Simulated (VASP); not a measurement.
# Rb2NaRhF6 (Fm-3m) in VASP: single point with r2SCAN

Aim: the single point of Rb2NaRhF6 with r2SCAN.

All numbers are computed with VASP 6.6.1; they aren't measurements. Logs are shortened: lines on timing, memory, paths and dates and some standing lists are left out, and cuts for length are marked.

## (1) Starting point

It takes space group Fm-3m (No. 225, cubic). Conventional cell: a = 8.469 Å, b = 8.469 Å, c = 8.469 Å, α = 90.00°, β = 90.00°, γ = 90.00°. Na (site symmetry m-3m) has 6 F at 2.25 Å as nearest neighbours. Rh (site symmetry m-3m) is surrounded by 6 F at 1.99 Å. Rb (site symmetry -43m) has 12 F at 3.00 Å as nearest neighbours. Around F (site symmetry 4mm) lie 1 Rh at 1.99 Å and 1 Na at 2.25 Å.

## (2) Single point, r2SCAN

POSCAR reads:

```
Rb2NaRhF6
1.0
    0.0000000000      4.2347275876      4.2347275876
    4.2347275876      0.0000000000      4.2347275876
    4.2347275876      4.2347275876      0.0000000000
Na Rh Rb F
1 1 2 6
Direct
    0.5000000000      0.5000000000      0.5000000000
    0.0000000000      0.0000000000      0.0000000000
    0.2500000000      0.2500000000      0.2500000000
    0.7500000000      0.7500000000      0.7500000000
    0.7653372735      0.2346627265      0.2346627265
    0.2346627265      0.7653372735      0.2346627265
    0.2346627265      0.7653372735      0.7653372735
    0.7653372735      0.2346627265      0.7653372735
    0.2346627265      0.2346627265      0.7653372735
    0.7653372735      0.7653372735      0.2346627265
```

INCAR.step1 reads:

```
PREC     = Accurate       # precision mode
ENCUT    = 520            # plane-wave cutoff, eV
ISMEAR   = -1             # smearing method
SIGMA    = 0.1            # smearing width, eV
LREAL    = F              # projectors in reciprocal space
LASPH    = T              # aspherical terms in the spheres
NELM     = 80             # most SCF steps
NBANDS   = 52             # bands
GGA      = PE             # functional
ALGO     = Normal         # electronic algorithm
EDIFF    = 1E-4           # SCF threshold, eV
LWAVE    = T              # write WAVECAR
LCHARG   = F              # write CHGCAR
```

INCAR.step2 reads:

```
PREC     = Accurate       # precision mode
ENCUT    = 520            # plane-wave cutoff, eV
EDIFF    = 1E-6           # SCF threshold, eV
ISMEAR   = -1             # smearing method
SIGMA    = 0.1            # smearing width, eV
LREAL    = F              # projectors in reciprocal space
LASPH    = T              # aspherical terms in the spheres
NELM     = 80             # most SCF steps
ALGO     = Normal         # electronic algorithm
ISIF     = 2              # what is computed and relaxed
LWAVE    = F              # write WAVECAR
LCHARG   = F              # write CHGCAR
METAGGA  = R2SCAN         # meta-GGA
LMIXTAU  = T            
NBANDS   = 52             # bands
ISTART   = 1
```

KPOINTS reads:

```
Automatic mesh
0
Gamma
  6 6 6
```

Potentials or basis: VASP PAW PBE potentials, release 64 (Na_pv, Rh_pv, Rb_sv, F).

Command:

```bash
cat potpaw_PBE.64/Na_pv/POTCAR potpaw_PBE.64/Rh_pv/POTCAR potpaw_PBE.64/Rb_sv/POTCAR potpaw_PBE.64/F/POTCAR > POTCAR
cp INCAR.step1 INCAR
mpirun -np 1 vasp_std > vasp.out
cp INCAR.step2 INCAR
mpirun -np 1 vasp_std > vasp.out
```

OUTCAR:

```text
PREC = Accurate
   ENCUT = 520
   EDIFF = 1E-6
   ISMEAR = -1
   LREAL = F
   LASPH = T
   NELM = 80
   ISIF = 2
   METAGGA = R2SCAN
   ISTART = 1

 ion  position               nearest neighbor table
   1  0.500  0.500  0.500-   5 2.25   6 2.25   7 2.25   8 2.25   9 2.25  10 2.25   3 3.67   3 3.67
                             3 3.67   4 3.67   3 3.67   4 3.67   4 3.67   4 3.67
   2  0.000  0.000  0.000-   5 1.99   6 1.99   7 1.99   8 1.99   9 1.99  10 1.99   4 3.67   4 3.67
                             3 3.67   4 3.67   4 3.67   3 3.67   3 3.67   3 3.67
   3  0.250  0.250  0.250-   5 3.00   8 3.00  10 3.00   6 3.00   7 3.00  10 3.00   7 3.00   8 3.00
                             9 3.00   5 3.00   6 3.00   9 3.00   1 3.67   2 3.67   2 3.67   2 3.67
   4  0.750  0.750  0.750-   7 3.00   8 3.00  10 3.00   5 3.00   6 3.00  10 3.00   5 3.00   8 3.00
                             9 3.00   6 3.00   7 3.00   9 3.00   2 3.67   1 3.67   1 3.67   2 3.67
   5  0.765  0.235  0.235-   2 1.99   1 2.25   4 3.00   4 3.00   3 3.00   3 3.00
   6  0.235  0.765  0.235-   2 1.99   1 2.25   4 3.00   4 3.00   3 3.00   3 3.00
   7  0.235  0.765  0.765-   2 1.99   1 2.25   4 3.00   4 3.00   3 3.00   3 3.00
   8  0.765  0.235  0.765-   2 1.99   1 2.25   4 3.00   4 3.00   3 3.00   3 3.00
   9  0.235  0.235  0.765-   2 1.99   1 2.25   4 3.00   4 3.00   3 3.00   3 3.00
  10  0.765  0.765  0.235-   2 1.99   1 2.25   4 3.00   4 3.00   3 3.00   3 3.00

  LATTYP: Found a face centered cubic cell.
 ALAT       =     8.4694551752

  Lattice vectors:

 A1 = (   0.0000000000,   4.2347275876,   4.2347275876)
 A2 = (   4.2347275876,   0.0000000000,   4.2347275876)
 A3 = (   4.2347275876,   4.2347275876,   0.0000000000)

Analysis of symmetry for initial positions (statically):
=====================================================================
 Subroutine PRICEL returns:
 Original cell was already a primitive cell.

 Routine SETGRP: Setting up the symmetry group for a
 face centered cubic supercell.

 Subroutine GETGRP returns: Found 48 space group operations
 (whereof 48 operations were pure point group operations)
 out of a pool of 48 trial point group operations.

The static configuration has the point symmetry O_h .

Analysis of symmetry for dynamics (positions and initial velocities):
=====================================================================
 Subroutine PRICEL returns:
 Original cell was already a primitive cell.

 Routine SETGRP: Setting up the symmetry group for a
 face centered cubic supercell.

 Subroutine GETGRP returns: Found 48 space group operations
[... 121 lines left out ...]
   NELECT =      82.0000    total number of electrons
   NUPDOWN=      -1.0000    fix difference up-down
   EMIN   =  10.00;   EMAX   =-10.00  energy-range for DOS
   EFERMI =   0.00;   METHOD = LEGACY
   ISMEAR =    -1;   SIGMA  =   0.10  broadening in eV -4-tet -1-fermi 0-gaus
   EFERMI_NEDOS =   21; number of points for ismear=-14 and -15
   IALGO  =     38    algorithm
   IMIX   =      4    mixing-type and parameters
     AMIX     =   0.40;   BMIX     =  1.00
     AMIX_MAG =   1.60;   BMIX_MAG =  1.00
  volume/ion in A,a.u.               =      15.19       102.50
  Fermi-wavevector in a.u.,A,eV,Ry     =   1.333042  2.519085 24.177582  1.777002
  Thomas-Fermi vector in A             =   2.461931
   LORBIT       =      0    0 simple, 1 ext, 2 COOP (PROOUT), +10 PAW based schemes
   METAGGA = R2SCAN    functional components
   LHFCALC =     F    Hartree Fock is set to
   AEXX    =    0.0000 exact exchange contribution
   IVDW    =     0    specifies the selected vdW correction
   LEPSILON=     F    determine dielectric tensor
   LRPA    =     F    only Hartree local field effects (RPA)
 non-spin polarized calculation
  energy-cutoff  :      520.00
  volume of cell :      151.88
 maximum number of plane-waves:      4105
 NGX is ok and might be reduce to    48
   NGX = 23   NGY = 23   NGZ = 23

 number of electron      81.9999996 magnetization

 Free energy of the ion-electron system (eV)
  ---------------------------------------------------
  ext. energy  EPLUGINS =         0.00000000
  ---------------------------------------------------
  free energy    TOTEN  =      -100.68411294 eV

  energy without entropy =     -100.68410481  energy(sigma->0) =     -100.68410888

 E-fermi :   1.8317     XC(G=0): -10.0136

 val. band max:        0.4513870233   @ k =   0.5000   0.5000   0.0000
 cond. band min:       3.0274335696   @ k =   0.5000   0.5000   0.0000
 fundamental gap:      2.5760465463
 Fermi energy:         1.8316908958

 k-point     1 :       0.0000    0.0000    0.0000
  band No.  band energies     occupation
      1     -47.1079      2.00000
      2     -47.1079      2.00000
      3     -47.1079      2.00000
      4     -25.2108      2.00000
      5     -25.0888      2.00000
      6     -23.3063      2.00000
[... 869 lines left out ...]
     51      11.1911      0.00000
     52      11.2216      0.00000

------------------------ aborting loop because EDIFF is reached ----------------------------------------

  FORCE on cell =-STRESS in cart. coord.  units (eV):
  Direction    XX          YY          ZZ          XY          YZ          ZX
  --------------------------------------------------------------------------------------
  -------------------------------------------------------------------------------------
  Total        0.0974477      0.0974477      0.0974477     -0.0000000     -0.0000000      0.0000000
  in kB        1.0279594      1.0279594      1.0279594     -0.0000000     -0.0000000      0.0000000
  external PRESSURE =       1.0279594 kB  Pullay stress =       0.0000000 kB

 VOLUME and BASIS-vectors are now :
 -----------------------------------------------------------------------------
  energy-cutoff  :      520.00
  volume of cell :      151.88
      direct lattice vectors                 reciprocal lattice vectors
     0.000000000  4.234727588  4.234727588    -0.118071349  0.118071349  0.118071349
     4.234727588  0.000000000  4.234727588     0.118071349 -0.118071349  0.118071349
     4.234727588  4.234727588  0.000000000     0.118071349  0.118071349 -0.118071349

 POSITION                                       TOTAL-FORCE (eV/Angst)
 -----------------------------------------------------------------------------------
      4.23473      4.23473      4.23473         0.000000     -0.000000      0.000000
      0.00000      0.00000      0.00000         0.000000     -0.000000      0.000000
      2.11736      2.11736      2.11736         0.000000     -0.000000      0.000000
      6.35209      6.35209      6.35209        -0.000000     -0.000000     -0.000000
      1.98747      4.23473      4.23473         0.100613     -0.000000      0.000000
      4.23473      1.98747      4.23473         0.000000      0.100613      0.000000
      6.48199      4.23473      4.23473        -0.100613     -0.000000      0.000000
      4.23473      6.48199      4.23473         0.000000     -0.100613      0.000000
      4.23473      4.23473      1.98747         0.000000     -0.000000      0.100613
      4.23473      4.23473      6.48199         0.000000     -0.000000     -0.100613
 -----------------------------------------------------------------------------------
    total drift:                               -0.000000      0.000000      0.000000

  FREE ENERGIE OF THE ION-ELECTRON SYSTEM (eV)
  ---------------------------------------------------
  free  energy   TOTEN  =      -100.6841129431 eV

  energy  without entropy=     -100.6841048105  energy(sigma->0) =     -100.68410888
```

It took 5.7 min on 1 thread of Intel Xeon Platinum 8559C (Emerald Rapids), shared host; peak memory 0.41 GiB.

What came out:

* Free energy: -100.6841 eV
* Pressure: 0.1 GPa
* Largest force: 0.101 eV/Å
* Band gap on the k mesh: 2.58 eV, direct

Forces on the atoms (eV/Å):
```
Na   0.000  0.000  0.000
Rh   0.000  0.000  0.000
Rb   0.000  0.000  0.000
Rb   0.000  0.000  0.000
F    0.101  0.000  0.000
F    0.000  0.101  0.000
F   -0.101  0.000  0.000
F    0.000 -0.101  0.000
F    0.000  0.000  0.101
F    0.000  0.000 -0.101
```

Levels at points of the mesh, in eV from the valence-band top:
```
           k point  band 37  band 38  band 39  band 40  band 41  band 42  band 43  band 44  band 45  band 46
(0.00, 0.00, 0.00)    -2.90    -2.90    -0.16    -0.16    -0.16     2.98     2.98     5.34     7.72     7.72
(0.50, 0.00, 0.00)    -3.11    -3.05    -0.13    -0.08    -0.08     2.90     2.90     7.52     7.65     9.16
(0.50, 0.50, 0.00)    -3.30    -2.91    -0.21     0.00     0.00     2.58     2.99     7.66     8.54     8.62
```

Caveat: the PAW data sets were made with another functional, which shifts forces and pressure a little.
